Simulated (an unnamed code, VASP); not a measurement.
# Ba (bcc) in two plane-wave programs, part 2 of 2

Aim: how closely do two programs agree when they are given the same cell, functional and k mesh? The cell is taken from a series of runs on this material, whose earlier steps may have relaxed, scaled, displaced or heated it; both programs get it as it stands.

VASP 6.6.1 and the unnamed code.

So far: Starting point; VASP: single point, PBE0.

## (3) the unnamed code: single point, PBE0

Level of this step: the unnamed code beside VASP: Kohn-Sham DFT, plane waves, PBE0 (unnamed code).

The unnamed code runs on its default PAW (the set named soft_2) files.

The same cell, functional, mesh and smearing now go to the unnamed code.

The input, input.yaml:

```yaml
crystal:
  lattice:
    - [-2.438765164, 2.438765164, 2.438765164]
    - [2.438765164, -2.438765164, 2.438765164]
    - [2.438765164, 2.438765164, -2.438765164]
  atoms:
    - { symbol: Ba, position: [0.0, 0.0, 0.0] }
basis:
  ecutwfc: 420
  xc_grid: 2
hamiltonian:
  xc: pbe0
kpoints:
  mp_grid: { grid: [7, 7, 7] }
scf:
  occupations: { method: fermi_dirac, width: 0.05 }
  max_iter: 150
output:
  forces: true
  stress: true
checkpoint:
  write: "../Ba.pbe0.run"
  compress: false
  write_wavefunctions: false
  write_every: 100000
```

Run with:

```
$ dft run input.yaml --threads 8 --pin off --max-ram 13189MiB --backend cpu --events-out ev --progress --plain --runs-dir out
```

Numbers of over 12 decimals in the logs are rounded to 6 here.

Output:

```text
Warning: output.stress: scf.convergence.dr2_threshold = 1e-7 eV (the SCF's general default) is looser than the 1e-10 eV advised for a printed stress (1e-10 eV for each atom of the cell: 1). What an SCF threshold leaves in a stress goes as its square root, and in the free energy as the threshold itself, and one threshold admits the most on a small cell: [figures from the program's tests cut] Set scf.convergence.dr2_threshold to 1e-10 eV or tighter. The threshold is an SCF's pass mark: one that does not reach it within its budget of iterations ends unconverged, or closes short of it on a stop that the run arms, and scf.convergence.dr2_threshold's page says what that costs each kind of run
Warning: output.stress: scf.exx.energy_threshold = 1e-6 eV is looser than the 1e-8 eV advised for a stress under a hybrid functional (1e-8 eV for each atom of the cell: 1). Every SCF of the exchange loop can meet its threshold on dr2 while the loop round them stops early: no threshold on dr2 bounds what that leaves in the stress. Set scf.exx.energy_threshold to 1e-8 eV or tighter. The threshold is the loop's pass mark: a loop that does not reach it within its budget of cycles ends unconverged, and scf.exx.energy_threshold's page has the law
Engine: dft, aarch64-unknown-linux-gnu
Pseudopotentials: kind: paw
Pseudopotential: Ba, paw, valence charge 10, recommended cutoff 420 eV (normal), Ba.paw
Functional definition: PBE0
  parameter a = 0.25
  parameter kappa = 0.804
  parameter beta = 0.066725
  exchange = (1 - a)*pbe_x(kappa = kappa, mu = beta*pi^2/3) + a*exact_x
  correlation = pbe_c(beta = beta)
Crystal: 1 atoms, lattice volume = 58.019 Å³
Basis set: ecut = 420 eV, 1157 PW (Γ), exchange–correlation on 60×60×60 points (8 copies of the dense FFT grid, shifted against one another)
Bands: 9, of which v1, the nominal top of the filled ones, is band 5 counted from 1 (4 counted from 0)
Symmetry: 48 space group operations
Space group: Im-3m (ITA 229), of the structure as read, at distance tolerance 3.9e-5 Å
k-points: 20 of 343
Non-local potential: Ba, projectors of the file, l = 0: 3, l = 1: 2, l = 2: 2, l = 3: 2
PAW form: soft (Blöchl's): semilocal exchange-correlation on the pseudo side does not see the compensation charge
PAW frozen core: Ba, regenerated for the run's functional, and the local potential with it (the file was generated under x = pbe(κ = 0.804, μ = 0.219515), c = pbe(β = 0.066725))
PAW one-centre angular grid: Ba, 194 points (default); XC on 64 Gauss nodes
Initial density: superposition of atomic densities (neutral atoms: chi_scale 0, normalization atom), corrected by the library's trained network
Initial wavefunctions: pseudopotential atomic-orbital guess
Functional: x = pbe(κ = 0.804, μ = 0.219515), c = pbe(β = 0.066725), warm-up for x = 0.75 pbe(κ = 0.804, μ = 0.219515) + 0.25 exact, c = pbe(β = 0.066725)
SCF iter   1: F=—  HF=-5949.525489 eV  |F-HF|=—  |Δ(HF+E_count)|=         —  Δρ=1.23e-3  dr2=1.33e-3  ethr=1.77e-3  ⟨swp⟩=11.9  Hψ=1260  notcnv=0
preconditioner: auto → Kerker (q_TF=auto, 2.035 Å⁻¹)  [metal: Δε(μ)=0.052 eV  Ē_g=2.901 eV  σ=0.050 eV  W_gap=0.25  n_scr=12 (ndim 8)  ℏωp=6.9 eV  f_vac=0.000  D(μ)=2.17/eV (n_scr^D=18)]
SCF iter   2: F=—  HF=-5949.526388 eV  |F-HF|=—  |Δ(HF+E_count)|=   8.98e-4  Δρ=8.02e-4  dr2=6.64e-4  ethr=1.33e-5  ⟨swp⟩=5.3  Hψ=619  notcnv=0  defer=9
iter 3 solved again at ethr=1.88e-7 eV; its pass at ethr=6.64e-6 eV (dr2=1.88e-5 eV) is discarded
SCF iter   3: F=—  HF=-5949.526477 eV  |F-HF|=—  |Δ(HF+E_count)|=   8.96e-5  Δρ=2.39e-4  dr2=2.12e-5  ethr=1.88e-7  ⟨swp⟩=4.8  Hψ=899  notcnv=0  defer=3
SCF iter   4: F=—  HF=-5949.526475 eV  |F-HF|=—  |Δ(HF+E_count)|=   2.59e-6  Δρ=1.32e-4  dr2=7.15e-6  ethr=1.88e-7  ⟨swp⟩=2.1  Hψ=292  notcnv=0  defer=1
SCF iter   5: F=—  HF=-5949.526472 eV  |F-HF|=—  |Δ(HF+E_count)|=   2.52e-6  Δρ=1.37e-5  dr2=6.23e-8  ethr=7.15e-8  ⟨swp⟩=3.1  Hψ=349  notcnv=0  defer=1
SCF iter   6: F=—  HF=-5949.526473 eV  |F-HF|=—  |Δ(HF+E_count)|=   4.52e-7  Δρ=1.19e-5  dr2=7.75e-8  ethr=6.23e-10  ⟨swp⟩=5.3  Hψ=579  notcnv=0  defer=1
SCF iter   7: F=—  HF=-5949.526473 eV  |F-HF|=—  |Δ(HF+E_count)|=   3.22e-8  Δρ=5.67e-6  dr2=1.45e-8  ethr=6.23e-10  ⟨swp⟩=2.1  Hψ=292  notcnv=0  defer=1
SCF iter   8: F=-5949.526473 eV  HF=-5949.526473 eV  |F-HF|=1.16e-10  |Δ(HF+E_count)|=   3.65e-9  Δρ=4.12e-7  dr2=1.69e-10  ethr=1.45e-10  ⟨swp⟩=4.0  Hψ=414  notcnv=0  defer=1
SCF 1 converged in 8 iterations: F = -5949.526473 eV  dr2 = 1.69e-10
  greatest PAW one-centre occupation: 0.959 electrons in one spin orbital (limit 2), on the Ba atom at site 0 (counted from 0), in its partial waves of l = 0
Initial density: handed on by an earlier stage of this run
Initial wavefunctions: those handed on with the density
Functional: x = 0.75 pbe(κ = 0.804, μ = 0.219515) + 0.25 exact, c = pbe(β = 0.066725)
Frozen-core exchange: fock
iter 1 solved again at ethr=9.24e-6 eV; its pass at ethr=1.00e-1 eV (dr2=9.24e-4 eV) is discarded
[...]
eigensolver tolerance schedule calibrated: the retry pair's looser diagonalisation under-reported the residual by θ = 0.58 (0.14/decade); ethr = c·dr2/N_el runs at the constant in force after the calibration composes with the one it found (an armed cap, an earlier calibration), c = 4.9e-2
preconditioner: auto → Kerker (q_TF=auto, 2.035 Å⁻¹)  [metal: Δε(μ)=0.081 eV  Ē_g=4.006 eV  σ=0.050 eV  W_gap=0.38  n_scr=12 (ndim 8)  ℏωp=6.9 eV  f_vac=0.000  D(μ)=1.42/eV (n_scr^D=12)]
[...]
SCF 2 converged in 5 iterations: F = -5953.161109 eV  dr2 = 1.46e-8
  greatest PAW one-centre occupation: 0.960 electrons in one spin orbital (limit 2), on the Ba atom at site 0 (counted from 0), in its partial waves of l = 0
hybrid outer 1: dexx = +5.566e-3 eV, tail = 4.38e-3 eV
Frozen-core exchange: fock
[...]
preconditioner: auto → none  [insulator: Δε(μ)=0.139 eV  Ē_g=4.018 eV  σ=0.050 eV  W_gap=0.56  n_scr=12 (ndim 8)  ℏωp=6.9 eV  f_vac=0.000  D(μ)=0.97/eV (n_scr^D=0)]
[...]
SCF 3 converged in 5 iterations: F = -5953.168521 eV  dr2 = 1.55e-9
  Residual-converged pass: ⟨swp⟩=3.9  Hψ=418  notcnv=0  max |occ|·‖R‖ = 2.4e-6 eV (tolerance 2.4e-6 eV)  dr2=1.74e-9  dr2_onsite=1.75e-10  max |Δocc| = 4.1e-10
hybrid outer 2: dexx = +8.699e-4 eV, tail = 1.21e-3 eV, Δε = 6.61e-2 eV (about 4.58e-2 eV left of the loop's levels)
Frozen-core exchange: fock
[...]
preconditioner: auto → none  [insulator: Δε(μ)=0.207 eV  Ē_g=4.024 eV  σ=0.050 eV  W_gap=0.69  n_scr=12 (ndim 8)  ℏωp=6.9 eV  f_vac=0.000  D(μ)=0.73/eV (n_scr^D=0)]
[...]
SCF 4 stopped early in 2 iterations: F = -5953.170361 eV  dr2 = 4.38e-5
hybrid outer 3: dexx = +6.709e-4 eV, tail = 6.14e-3 eV, Δε = 7.51e-2 eV (about 2.08e-2 eV left of the loop's levels)
Frozen-core exchange: fock
SCF iter   1: F=—  HF=-5953.170434 eV  |F-HF|=—  |Δ(HF+E_count)|=         —  Δρ=7.89e-5  dr2=1.41e-5  ethr=4.39e-6  ⟨swp⟩=2.2  Hψ=364  notcnv=0
preconditioner: auto → none  [insulator: Δε(μ)=0.280 eV  Ē_g=4.028 eV  σ=0.050 eV  W_gap=0.76  n_scr=12 (ndim 8)  ℏωp=6.9 eV  f_vac=0.000  D(μ)=0.63/eV (n_scr^D=0)]
SCF iter   2: F=—  HF=-5953.170434 eV  |F-HF|=—  |Δ(HF+E_count)|=   2.75e-7  Δρ=3.90e-5  dr2=1.16e-5  ethr=3.50e-8  ⟨swp⟩=2.8  Hψ=311  notcnv=0
SCF iter   3: F=—  HF=-5953.170488 eV  |F-HF|=—  |Δ(HF+E_count)|=   5.35e-5  Δρ=1.61e-5  dr2=2.94e-6  ethr=8.70e-9  ⟨swp⟩=4.3  Hψ=459  notcnv=0
SCF iter   4: F=—  HF=-5953.170495 eV  |F-HF|=—  |Δ(HF+E_count)|=   7.47e-6  Δρ=6.20e-6  dr2=8.86e-7  ethr=1.39e-9  ⟨swp⟩=4.8  Hψ=444  notcnv=0  defer=3
Mixer restart at iter 4: flushing history
SCF iter   5: F=—  HF=-5953.170497 eV  |F-HF|=—  |Δ(HF+E_count)|=   2.27e-6  Δρ=3.09e-6  dr2=2.79e-7  ethr=2.13e-10  ⟨swp⟩=5.1  Hψ=565  notcnv=0  defer=2
SCF iter   6: F=—  HF=-5953.170498 eV  |F-HF|=—  |Δ(HF+E_count)|=   7.15e-7  Δρ=2.48e-6  dr2=9.09e-8  ethr=4.93e-11  ⟨swp⟩=4.9  Hψ=483  notcnv=0  defer=7
SCF iter   7: F=-5953.170499 eV  HF=-5953.170499 eV  |F-HF|=9.09e-12  |Δ(HF+E_count)|=   3.37e-7  Δρ=1.11e-7  dr2=1.40e-10  ethr=3.06e-11  ⟨swp⟩=4.8  Hψ=434  notcnv=0  defer=6
SCF 5 converged in 7 iterations: F = -5953.170499 eV  dr2 = 1.40e-10
  Residual-converged pass: ⟨swp⟩=3.6  Hψ=414  notcnv=0  max |occ|·‖R‖ = 2.1e-6 eV (tolerance 2.4e-6 eV)  dr2=1.38e-10  dr2_onsite=1.06e-12  max |Δocc| = 2.7e-11
hybrid outer 4: dexx = +7.587e-5 eV, tail = 5.02e-6 eV, Δε = 1.98e-2 eV (about 7.07e-3 eV left of the loop's levels)
Frozen-core exchange: fock
SCF iter   1: F=—  HF=-5953.170498 eV  |F-HF|=—  |Δ(HF+E_count)|=         —  Δρ=2.51e-7  dr2=1.76e-10  ethr=1.33e-9  ⟨swp⟩=4.8  Hψ=433  notcnv=0
preconditioner: auto → none  [insulator: Δε(μ)=0.295 eV  Ē_g=4.029 eV  σ=0.050 eV  W_gap=0.78  n_scr=12 (ndim 8)  ℏωp=6.9 eV  f_vac=0.000  D(μ)=0.63/eV (n_scr^D=0)]
SCF iter   2: F=-5953.170498 eV  HF=-5953.170498 eV  |F-HF|=1.36e-11  |Δ(HF+E_count)|=  6.58e-10  Δρ=2.96e-7  dr2=7.21e-11  ethr=1.00e-12  ⟨swp⟩=5.2  Hψ=493  notcnv=0
SCF 6 converged in 2 iterations: F = -5953.170498 eV  dr2 = 7.21e-11
  Residual-converged pass: ⟨swp⟩=2.4  Hψ=291  notcnv=0  max |occ|·‖R‖ = 2.4e-6 eV (tolerance 2.4e-6 eV)  dr2=7.31e-11  dr2_onsite=8.07e-12  max |Δocc| = 7.0e-13
hybrid outer 5: dexx = +6.155e-10 eV, tail = 1.71e-10 eV, Δε = 5.82e-5 eV (about 2.25e-5 eV left of the loop's levels), ΔF = 1.14e-31 eV/Å (tail 4.41e-32)
hybrid SCF converged: 5 outer / 21 inner (+8 warm-up), last move |dexx| = 6.15e-10 eV, tail = 1.71e-10 eV
Stability not checked: this state was not tested for a lower state beside it, because the functional holds exact exchange (a hybrid, or Hartree-Fock), whose exchange loop this test does not read (fock_operator; see scf.lower_state_search)
Free energy (F): -5953.170498 eV
Frozen-core exchange: fock
Harris-Foulkes:  -5953.170498 eV  (|F-HF|=1.36e-11)
Internal energy: -5953.164963 eV  (E = F + TS)
E sigma→0 (E₀):  -5953.167731 eV
Entropy (-TS):   -0.005535 eV (-5.535 meV/atom)
Fermi energy:    6.436577 eV
--- Per-component energies (eV) ---
  E_band       = -93.789847
  E_kinetic    = 166.776943
  E_local      = -354.714806  (includes V_loc(G=0)·N_el)
  E_nonlocal   = 56.909671
  E_hartree    = 111.355158
  E_xc         = -128.787342
  E_vxc        = -103.818155  (∫ρ·V_xc dr)
  E_exx        = -22.068844  (= α·E_x^exact, valence–valence)
  E_paw        = -5245.288394  (= ΣΔE_a)
  E_vpaw       = -37.516171  (= ΣTr[D̂ρ^β])
  E_aug_tail   = -0.000002  (compensation charges beyond the density's cutoff)
  E_ewald      = -537.194727
  E_core_change = -0.152620  (= ΣΔE_core)
  E_smearing   = -0.005535  (= −TS)
  E_closure    = -0.000000  (closes the sum)
  Σ components = -5953.170498   (vs F -5953.170498, Δ=0.00e0)
--- Forces (eV/Å), atoms counted from 1 ---
  atom   1  Ba     0.00000000    -0.00000000     0.00000000
  max |Σ_I F_I| component: 1.11e-31 eV/Å
--- Stress (GPa, compression-positive) ---
        1.756382       0.000000      -0.000000
       -0.000000       1.756382      -0.000000
        0.000000      -0.000000       1.756382
  P = ⅓ Tr σ = 1.7564 GPa (17.564 kbar)
--- Band table (eV; the first three rows and the last of 20) ---
  k-point 0: bands = ["-25.0270", "-8.8203", "-8.8203", "-8.8203", "2.7250", "9.2994", "9.2994"]
  k-point 1: bands = ["-25.0139", "-8.9586", "-8.8596", "-8.8218", "3.2073", "8.9360", "8.9727"]
  k-point 2: bands = ["-24.9841", "-9.2466", "-8.9463", "-8.8254", "4.3444", "8.1862", "8.3404"]
  k-point 19: bands = ["-24.9121", "-9.2701", "-9.2419", "-9.2419", "5.6946", "5.7342", "10.9182"]
  guard bands above this table: 2 of the run's 9 bands. The solve was not asked for them (output.publish_guard_bands: true or output.eigenvalues: true publishes all)
```

It took 11 s on 8 threads of Arm Neoverse V2, shared host.

The run ends at a pressure of 1.76 GPa.

## (4) Differences

Known differences besides the potentials themselves: exact exchange at q = 0 is treated differently, which shows on coarse meshes; VASP keeps PBE cores, the unnamed code makes them for the functional; the cutoff is 420 eV in the unnamed code and 400 eV in VASP; VASP takes a coarser grid for exact exchange (PRECFOCK = Fast). Total energies have different zeros and are not compared.

Both answers:

| quantity | unnamed code | VASP | difference |
| --- | --- | --- | --- |
| pressure (GPa) | 1.76 | 1.77 | -0.01 |

## (5) Results

- difference in pressure (single point, PBE0): -0.012 GPa

What this shows: The difference in pressure is -0.012 GPa (single point, PBE0), within the 1 GPa picked in this series as the mark of a large difference. How closely two codes agree says nothing of how well the functional describes the real material.

[Lines on the potential files, build, host, timing and source positions are cut from VASP's logs without a mark.]

[Logs are printed without paths, hosts, clocks, repeated set-up lines and the standing remarks that a program may print on its own settings, such as how far it seeks lower states.]

[Hosts, paths, dates, database ids (printed as entryN), source tags and the programs' standing remarks are cut or masked in the printed files.]

[VASP runs that did not converge can be left out without a line of their own.]
